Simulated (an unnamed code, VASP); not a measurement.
**Two plane-wave programs on BaGaGeH**

```xyz
4
Lattice="4.3758 0.0000 0.0000 -2.1879 3.7896 0.0000 0.0000 0.0000 5.2687" Properties=species:S:1:pos:R:3 pbc="T T T"
Ba    0.0000    2.5264    0.0000
Ga    0.0000    0.0000    2.9009
Ge    2.1879    1.2632    2.3514
H     0.0000    0.0000    4.6523
```

Alike in both runs: task single point; functional LDA; k mesh 6 × 6 × 4; occupations gaussian, width 0.1 eV; no spin polarisation.

```csv
,VASP,unnamed code
version,VASP 6.6.1,unnamed code
potentials or method,"VASP PAW LDA potentials, release 64 (Ba_sv, Ga_d, Ge_d, H)","scalar-relativistic, plane waves, PAW"
plane-wave cutoff (eV),520,420
valence electrons in the cell,38,38
```

|  | VASP | unnamed code | unnamed code less VASP |
| --- | --- | --- | --- |
| gap on the k mesh at the Fermi level (eV) | 0.10 | 0.06 | -0.046 |
| least direct gap on the mesh (eV) | 0.10 | 0.06 | -0.046 |
| pressure (GPa) | -3.8 | -4.2 | -0.43 |
| rms of the force components (eV/Å) | 0.028 | 0.024 | -0.0038 |

Atom by atom the forces differ by 0.014 eV/Å (rms over components).

Caveats: spin-orbit coupling is left out, which moves the levels of the heavy elements. A k mesh can miss the band edges.
